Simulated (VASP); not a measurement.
# Band-edge properties of CaC2 (I4/mmm), part 5 of 11

Wanted: where the band edges of CaC2 lie, how heavy the carriers are and how strain moves the gap. The start is a computed cell from the Materials Project.

VASP 6.6.1, plane waves and PAW; the level of theory is named at each step.

So far, least gap on mesh and path (eV): step 3 (bands on a dense mesh, PBEsol) 1.14; step 5 (bands with spin-orbit coupling, PBEsol, spin-orbit coupling) 1.17.

### Step 7. Dielectric tensor, Born charges and zone-centre modes (continued)

Level of this step: PBEsol; plane waves and PAW (Ca_sv, C) (VASP).

OUTCAR, selected parts (step 7):

```text
   k-points           NKPTS =    244   k-points in BZ     NKDIM =    244   number of bands    NBANDS=     15

   NELECT =      18.0000    total number of electrons

  Total       -0.4772533     -0.4772533     -0.7318406      0.0000000     -0.0000000      0.0000000
  in kB      -15.9557020    -15.9557020    -24.4671577      0.0000000     -0.0000000      0.0000000
  external PRESSURE =     -18.7928539 kB  Pullay stress =       0.0000000 kB

 POSITION                                       TOTAL-FORCE (eV/Angst)
 -----------------------------------------------------------------------------------
      0.00000      0.00000      0.00000        -0.000000     -0.000000     -0.000000
      0.00000      0.00000      3.83397         0.000000      0.000000     -0.005247
      0.00000      0.00000      2.57025        -0.000000     -0.000000      0.005247
 -----------------------------------------------------------------------------------
    total drift:                                0.000000      0.000000     -0.000000

 MACROSCOPIC STATIC DIELECTRIC TENSOR (including local field effects in DFT)
 ------------------------------------------------------
           3.711284     0.000000     0.000000
           0.000000     3.711284     0.000000
           0.000000     0.000000     4.822249
 ------------------------------------------------------

 PIEZOELECTRIC TENSOR (including local field effects)  for field in x, y, z        (C/m^2)
          XX          YY          ZZ          XY          YZ          ZX
  --------------------------------------------------------------------------------
  x     0.00000     0.00000     0.00000     0.00000     0.00000     0.00000
  y     0.00000     0.00000     0.00000     0.00000     0.00000     0.00000
  z     0.00000     0.00000     0.00000     0.00000     0.00000     0.00000

 BORN EFFECTIVE CHARGES (including local field effects) (in |e|, cummulative output)
 ---------------------------------------------------------------------------------
 ion    1
    1     2.36367    -0.00000     0.00000
    2    -0.00000     2.36367    -0.00000
    3     0.00000    -0.00000     2.03557
 ion    2
    1    -1.18183     0.00000     0.00000
    2     0.00000    -1.18183     0.00000
    3     0.00000    -0.00000    -1.01779
 ion    3
    1    -1.18183    -0.00000     0.00000
    2     0.00000    -1.18183     0.00000
    3     0.00000     0.00000    -1.01779

 Eigenvectors and eigenvalues of the dynamical matrix
 ----------------------------------------------------

   1 f  =   55.513237 THz   348.799955 2PiTHz 1851.722266 cm-1   229.584197 meV
             X         Y         Z           dx          dy          dz
      0.000000  0.000000  0.000000     0.000000   -0.000000   -0.000000
      0.000000  0.000000  3.833973     0.000000   -0.000000   -0.707107
      0.000000  0.000000  2.570249    -0.000000    0.000000    0.707107

   2 f  =    8.896392 THz    55.897679 2PiTHz  296.751694 cm-1    36.792504 meV
             X         Y         Z           dx          dy          dz
      0.000000  0.000000  0.000000    -0.000000   -0.000000   -0.000000
      0.000000  0.000000  3.833973    -0.706762    0.022064    0.000000
      0.000000  0.000000  2.570249     0.706762   -0.022064    0.000000

   3 f  =    8.896392 THz    55.897679 2PiTHz  296.751694 cm-1    36.792504 meV
             X         Y         Z           dx          dy          dz
      0.000000  0.000000  0.000000    -0.000000    0.000000    0.000000
      0.000000  0.000000  3.833973    -0.022064   -0.706762   -0.000000
      0.000000  0.000000  2.570249     0.022064    0.706762   -0.000000

   4 f  =    8.847463 THz    55.590249 2PiTHz  295.119594 cm-1    36.590150 meV
             X         Y         Z           dx          dy          dz
      0.000000  0.000000  0.000000     0.000000   -0.000000    0.612251
      0.000000  0.000000  3.833973    -0.000000    0.000000   -0.559083
      0.000000  0.000000  2.570249     0.000000   -0.000000   -0.559083

   5 f  =    6.527326 THz    41.012397 2PiTHz  217.728147 cm-1    26.994838 meV
             X         Y         Z           dx          dy          dz
      0.000000  0.000000  0.000000     0.611714   -0.033461   -0.000000
      0.000000  0.000000  3.833973    -0.558042    0.030526    0.000000
      0.000000  0.000000  2.570249    -0.558042    0.030526    0.000000

   6 f  =    6.527326 THz    41.012397 2PiTHz  217.728147 cm-1    26.994838 meV
             X         Y         Z           dx          dy          dz
      0.000000  0.000000  0.000000    -0.033461   -0.611714   -0.000000
      0.000000  0.000000  3.833973     0.030526    0.558042    0.000000
      0.000000  0.000000  2.570249     0.030526    0.558042    0.000000

   7 f/i=    0.000851 THz     0.005349 2PiTHz    0.028396 cm-1     0.003521 meV
             X         Y         Z           dx          dy          dz
      0.000000  0.000000  0.000000     0.000000    0.000000   -0.790663
      0.000000  0.000000  3.833973     0.000000    0.000000   -0.432927
      0.000000  0.000000  2.570249     0.000000    0.000000   -0.432927

   8 f/i=    0.003748 THz     0.023547 2PiTHz    0.125009 cm-1     0.015499 meV
             X         Y         Z           dx          dy          dz
      0.000000  0.000000  0.000000    -0.789557    0.035862   -0.000000
      0.000000  0.000000  3.833973    -0.432748    0.019656   -0.000000
      0.000000  0.000000  2.570249    -0.432748    0.019656   -0.000000

   9 f/i=    0.003748 THz     0.023547 2PiTHz    0.125009 cm-1     0.015499 meV
             X         Y         Z           dx          dy          dz
      0.000000  0.000000  0.000000     0.035862    0.789557    0.000000
      0.000000  0.000000  3.833973     0.019656    0.432748    0.000000
      0.000000  0.000000  2.570249     0.019656    0.432748    0.000000

 MACROSCOPIC STATIC DIELECTRIC TENSOR IONIC CONTRIBUTION
 ------------------------------------------------------
           8.051335     0.000000     0.000000
           0.000000     8.051335     0.000000
           0.000000     0.000000     3.252003
 ------------------------------------------------------

 ELASTIC MODULI CONTR FROM IONIC RELAXATION (kBar)
 Direction    XX          YY          ZZ          XY          YZ          ZX
 --------------------------------------------------------------------------------
 XX          -1.0819     -1.0819     59.8781      0.0000     -0.0000      0.0000
 YY          -1.0819     -1.0819     59.8781      0.0000     -0.0000      0.0000
 ZZ          59.8781     59.8781  -3314.0937      0.0000      0.0000     -0.0000
 XY           0.0000      0.0000      0.0000      0.0000      0.0000      0.0000
 YZ          -0.0000     -0.0000      0.0000      0.0000   -116.1339      0.0000
 ZX           0.0000      0.0000     -0.0000      0.0000      0.0000    -91.6106
 --------------------------------------------------------------------------------

 PIEZOELECTRIC TENSOR IONIC CONTR  for field in x, y, z        (C/m^2)
          XX          YY          ZZ          XY          YZ          ZX
  --------------------------------------------------------------------------------
  x    -0.00000    -0.00000     0.00000     0.00000     0.00000     0.00000
  y     0.00000     0.00000    -0.00000     0.00000    -0.00000     0.00000
  z     0.00000     0.00000    -0.00000     0.00000     0.00000     0.00000

[... 8 parts as in an earlier step ...]

[... 2 further parts left out ...]
```

Energies printed during the response cycles are not total energies of the cell. The dielectric response converges more slowly with the mesh than energies do, so tensor and charges may still move on a finer one.

This step gave:

| Quantity | Value |
| --- | --- |
| bands | 15 |
| irreducible k-points | 244 |
| pressure of the cell | -1.879 GPa |
| largest force of the cell | 0.005247 eV/Å |
| Fermi energy | 1.614 eV |
| valence top at k | -0.4286, -0.4286, 0.4286 |
| gap on the k-mesh | 1.144 eV |
| least direct gap on the k-mesh | 2.216 eV |

Electronic dielectric tensor with local fields:

```
3.71 0.00 0.00
0.00 3.71 0.00
0.00 0.00 4.82
```

Ionic part of the static dielectric tensor:

```
8.05 0.00 0.00
0.00 8.05 0.00
0.00 0.00 3.25
```

Born effective charge (e), principal values of the symmetric part by kind of site:

```tsv
atom	atoms with these values	low	middle	high	mean
Ca1	1	2.04	2.36	2.36	2.25
C2	2	-1.18	-1.18	-1.02	-1.13
```

In full for C2:

```
-1.18  0.00  0.00
 0.00 -1.18  0.00
 0.00  0.00 -1.02
```

Lines of the infrared spectrum (strongest = 100):

```tsv
position (cm⁻¹)	lines merged	squared mode dipole, relative
218	2	100
295	1	37
297	2	0.0
1852	1	0.0
```

Transverse limit, no LO-TO splitting. The modes at Γ (shares of kinetic energy by element, %):

```tsv
mode	frequency (cm⁻¹)	symmetry	IR	Ca %	C %
1	-0.1	acoustic	1.2e-7	62	38
2	-0.1	acoustic	1.2e-7	62	38
3	0.0	acoustic	2.7e-9	63	37
4	217.7	Eu	0.37	38	62
5	217.7	Eu	0.37	38	62
6	295.1	A2u	0.28	37	63
7	296.8	Eg	0	0	100
8	296.8	Eg	0	0	100
9	1851.7	A1g	0	0	100
```

Displacements in mode 5 (217.7 cm⁻¹), the largest set to 1:
```
Ca1  0.60 -0.03  0.00
C2  -1.00  0.05  0.00
C3  -1.00  0.05  0.00
```

Displacements in mode 8 (296.8 cm⁻¹), the largest set to 1:
```
Ca1  0.00  0.00  0.00
C2  -1.00  0.03  0.00
C3   1.00 -0.03  0.00
```

### Step 8. Bands on the mesh of the strain series

The unstrained gap is taken on the mesh of the strained cells, so that mesh errors cancel.

File INCAR:

```
SYSTEM = CaC2
PREC = Accurate
ENCUT = 520
EDIFF = 1E-06
NELM = 100
ISMEAR = 0
SIGMA = 0.02
LREAL = .FALSE.
ALGO = Normal
GGA = PS
NBANDS = 22
LORBIT = 11
LWAVE = .FALSE.
LCHARG = .FALSE.
KPAR = 4
ISIF = 2
```

File POSCAR:

```
CaC2
1.0
   -1.9342990000      1.9342990000      3.2021110000
    1.9342990000     -1.9342990000      3.2021110000
    1.9342990000      1.9342990000     -3.2021110000
Ca C
1 2
Direct
    0.0000000000      0.0000000000      0.0000000000
    0.5986632771      0.5986632771      0.0000000000
    0.4013367229      0.4013367229      0.0000000000
```

File KPOINTS:

```
Automatic mesh
0
Gamma
10 10 10
0 0 0
```

File KPOINTS_OPT:

```
Line mode
16
Line-mode
Reciprocal
  0.00000000   0.00000000   0.00000000 GAMMA
  0.00000000   0.00000000   0.50000000 X

  0.00000000   0.00000000   0.50000000 X
 -0.18245025   0.18245025   0.50000000 Y

 -0.18245025   0.18245025   0.50000000 Y
 -0.34122512   0.34122512   0.34122512 S

 -0.34122512   0.34122512   0.34122512 S
  0.00000000   0.00000000   0.00000000 GAMMA

  0.00000000   0.00000000   0.00000000 GAMMA
  0.50000000   0.50000000  -0.50000000 Z

  0.50000000   0.50000000  -0.50000000 Z
  0.34122512   0.65877488  -0.34122512 S1

  0.34122512   0.65877488  -0.34122512 S1
  0.00000000   0.50000000   0.00000000 N

  0.00000000   0.50000000   0.00000000 N
  0.25000000   0.25000000   0.25000000 P

  0.25000000   0.25000000   0.25000000 P
  0.50000000   0.50000000  -0.18245025 Y1

  0.50000000   0.50000000  -0.18245025 Y1
  0.50000000   0.50000000  -0.50000000 Z

  0.00000000   0.00000000   0.50000000 X
  0.25000000   0.25000000   0.25000000 P
```

PAW data sets: Ca_sv and C (PBE family, release 64).

Command:

```console
> mpirun -np 4 vasp_std
```

The program printed:

```text
[... set-up lines as in an earlier step ...]
 entering main loop
       N       E                     dE             d eps       ncg     rms          rms(c)
DAV:   1     0.117551339157E+03    0.11755E+03   -0.83973E+03  4488   0.775E+02
DAV:   2    -0.175097630583E+02   -0.13506E+03   -0.12766E+03  5250   0.218E+02
DAV:   3    -0.233634853776E+02   -0.58537E+01   -0.57953E+01  5514   0.437E+01
DAV:   4    -0.235704612512E+02   -0.20698E+00   -0.20678E+00  6342   0.696E+00
DAV:   5    -0.235713544229E+02   -0.89317E-03   -0.89316E-03  5640   0.501E-01    0.873E+00
DAV:   6    -0.213530884397E+02    0.22183E+01   -0.21091E+00  4928   0.815E+00    0.414E+00
DAV:   7    -0.211664876219E+02    0.18660E+00   -0.87792E-01  5354   0.458E+00    0.171E+00
DAV:   8    -0.211645412335E+02    0.19464E-02   -0.93364E-02  5274   0.176E+00    0.370E-01
DAV:   9    -0.211599664426E+02    0.45748E-02   -0.16542E-02  5642   0.863E-01    0.166E-01
DAV:  10    -0.211595577106E+02    0.40873E-03   -0.16522E-03  5254   0.254E-01    0.625E-02
DAV:  11    -0.211596725684E+02   -0.11486E-03   -0.32482E-04  5020   0.979E-02    0.361E-02
DAV:  12    -0.211596408917E+02    0.31677E-04   -0.61119E-05  4986   0.416E-02    0.744E-03
DAV:  13    -0.211596414144E+02   -0.52266E-06   -0.45129E-06  5118   0.117E-02
   1 F= -.21159641E+02 E0= -.21159641E+02  d E =-.835086E-44
 Start KPOINTS_OPT (optional k-point list driver)
k-point batch [1-102\176]
       N       E                     dE             ncg
DAV:   1    -0.802450536633E+04   -0.58447E+05     4488
DAV:   2    -0.211966403505E+05   -0.13172E+05     5194
DAV:   3    -0.217368041621E+05   -0.54016E+03     5544
DAV:   4    -0.217549415410E+05   -0.18137E+02     6428
DAV:   5    -0.217550124141E+05   -0.70873E-01     5512
DAV:   6    -0.217550133641E+05   -0.95004E-03     6274
DAV:   7    -0.217550133781E+05   -0.13944E-04     4840
DAV:   8    -0.217550133786E+05   -0.50127E-06     3488
k-point batch [103-176\176]
       N       E                     dE             ncg
DAV:   1     0.102494474470E+05   -0.53575E+05     3256
DAV:   2     0.731465198851E+03   -0.95180E+04     3830
DAV:   3     0.343434972192E+03   -0.38803E+03     4058
DAV:   4     0.330387443880E+03   -0.13048E+02     4456
DAV:   5     0.330337319239E+03   -0.50125E-01     3936
DAV:   6     0.330336285270E+03   -0.10340E-02     4428
DAV:   7     0.330336268505E+03   -0.16765E-04     3434
DAV:   8     0.330336267933E+03   -0.57158E-06     2436
```

The job ended after 52 s (4 MPI ranks of AMD EPYC 7R43, shared host; peak memory 0.99 GiB).

From OUTCAR (step 8):

```text
   k-points           NKPTS =    102   k-points in BZ     NKDIM =    102   number of bands    NBANDS=     22

   NELECT =      18.0000    total number of electrons

 E-fermi :   1.6057

 k-point     2 :       0.1000    0.0000    0.0000
  band No.  band energies     occupation
    ...
      5     -11.3838      2.00000
      6      -1.6188      2.00000
      7      -0.6079      2.00000
      8       0.3420      2.00000
      9       0.3432      2.00000
     10       4.5938      0.00000
     11       4.6699      0.00000
     12       5.8460      0.00000
     13       6.7740      0.00000
     14       7.4710      0.00000
    ...

  Total       -0.4676824     -0.4676824     -0.7307555      0.0000000     -0.0000000      0.0000000
  in kB      -15.6357254    -15.6357254    -24.4308776      0.0000000     -0.0000000      0.0000000
  external PRESSURE =     -18.5674428 kB  Pullay stress =       0.0000000 kB

 POSITION                                       TOTAL-FORCE (eV/Angst)
 -----------------------------------------------------------------------------------
      0.00000      0.00000      0.00000         0.000000      0.000000     -0.000000
      0.00000      0.00000      3.83397         0.000000      0.000000     -0.007938
      0.00000      0.00000      2.57025        -0.000000     -0.000000      0.007938
 -----------------------------------------------------------------------------------
    total drift:                                0.000000      0.000000     -0.000000

  FREE ENERGIE OF THE ION-ELECTRON SYSTEM (eV)
  ---------------------------------------------------
  free  energy   TOTEN  =       -21.1596414144 eV

  energy  without entropy=      -21.1596414144  energy(sigma->0) =      -21.15964141

[... 10 parts as in an earlier step ...]

[... 6 further parts left out ...]
```

This step gave:

```
SCF cycles                        : 13
bands                             : 22
irreducible k-points              : 102
free energy (TOTEN)               : -21.16 eV
Fermi energy                      : 1.606 eV
pressure                          : -1.857 GPa
least gap on mesh and path        : 1.144 eV
least direct gap on mesh and path : 2.216 eV
valence top at k                  : 0.4333, 0.4333, -0.4333
least direct gap at k             : 0, 0, 0.5
```

Electronic bands along the path, in eV, zero at the valence-band top; v1 is the highest filled band, c1 the lowest empty one:

```tsv
point	v4	v3	v2	v1	c1	c2	c3	c4
Γ	-2.72	-2.27	-0.97	-0.97	3.10	3.10	4.30	5.13
0.53 of the way	-3.03	-2.82	-1.40	-1.26	1.86	5.50	6.01	6.09
X	-3.08	-2.75	-1.59	-1.07	1.14	5.74	6.47	7.23
0.53 of the way	-3.32	-2.69	-1.86	-0.88	1.66	5.81	6.66	6.89
Y	-3.73	-2.53	-2.16	-0.64	2.76	5.98	6.10	6.68
0.53 of the way	-4.05	-2.65	-1.97	-0.46	4.23	5.20	6.36	6.82
S	-4.15	-2.76	-1.82	-0.41	4.88	5.37	6.08	6.82
0.53 of the way	-3.05	-2.90	-1.52	-1.20	3.34	3.84	5.63	6.61
Γ	-2.72	-2.27	-0.97	-0.97	3.10	3.10	4.30	5.13
0.53 of the way	-4.33	-1.40	-1.40	-0.27	3.59	4.88	4.88	5.76
Z	-4.57	-1.61	-1.61	-0.01	3.15	5.82	6.29	6.66
0.53 of the way	-4.45	-2.08	-1.70	-0.13	3.74	6.46	6.51	6.65
S1	-4.15	-2.76	-1.82	-0.41	4.88	5.37	6.08	6.82
0.47 of the way	-4.16	-2.72	-1.84	-0.63	4.86	5.70	5.73	6.49
N	-4.32	-2.38	-1.83	-0.84	4.75	5.79	6.07	6.29
0.47 of the way	-4.02	-2.31	-2.10	-0.62	3.87	4.06	6.63	7.17
P	-3.53	-2.34	-2.34	-0.40	3.20	3.20	6.73	7.22
0.53 of the way	-3.53	-2.60	-1.93	-0.72	2.16	5.01	6.72	6.92
Y1	-3.73	-2.53	-2.16	-0.64	2.76	5.98	6.10	6.68
0.53 of the way	-4.38	-2.02	-1.96	-0.18	4.04	5.70	6.25	6.45
Z	-4.57	-1.61	-1.61	-0.01	3.15	5.82	6.29	6.66
jump to X	-3.08	-2.75	-1.59	-1.07	1.14	5.74	6.47	7.23
0.53 of the way	-3.36	-2.64	-1.91	-0.68	1.86	4.73	6.57	7.23
P	-3.53	-2.34	-2.34	-0.40	3.20	3.20	6.73	7.22
```

Of the projections kept (Ca, C), the largest for each band there; the rest of the weight can lie on other orbitals:

```tsv
point	v4	v3	v2	v1	c1	c2	c3	c4
Γ	C 0.88	C 0.99	C 0.98	C 0.98	Ca 0.56	Ca 0.56	Ca 1.00	Ca 0.86
X	C 0.96	C 0.89	C 0.94	C 0.88	Ca 0.56	Ca 0.66	Ca 0.95	Ca 1.00
Y	C 0.92	C 0.89	C 0.89	C 0.87	C 0.56	Ca 0.67	Ca 0.90	Ca 0.95
S	C 0.90	C 0.88	C 0.89	C 0.87	Ca 0.90	C 0.79	Ca 0.59	Ca 0.87
Γ	C 0.88	C 0.99	C 0.98	C 0.98	Ca 0.56	Ca 0.56	Ca 1.00	Ca 0.86
Z	C 0.89	C 0.95	C 0.95	C 0.88	Ca 1.00	Ca 0.74	Ca 1.00	Ca 0.73
```

The value for the least gap on mesh and path stays at 1.14 eV, as in step 3 (changed since: k-mesh 10×10×10 and points per path segment 16).

(Continued in part 6 of 11.)

[Lines on the potential files, build, host, timing and source positions are cut from VASP's logs without a mark.]

[Logs are printed without paths, hosts, clocks, repeated set-up lines and the standing remarks that a program may print on its own settings, such as how far it seeks lower states.]

[Hosts, paths, dates, database ids (printed as entryN), source tags and the programs' standing remarks are cut or masked in the printed files.]

[In band tables of VASP the shares of atoms and orbitals are scaled to a sum of 1 inside the atoms' spheres.]

[Gaps and slopes under strain along one axis are those of the sampled path and mesh points; where strain splits equal valleys, another of them can be the edge.]
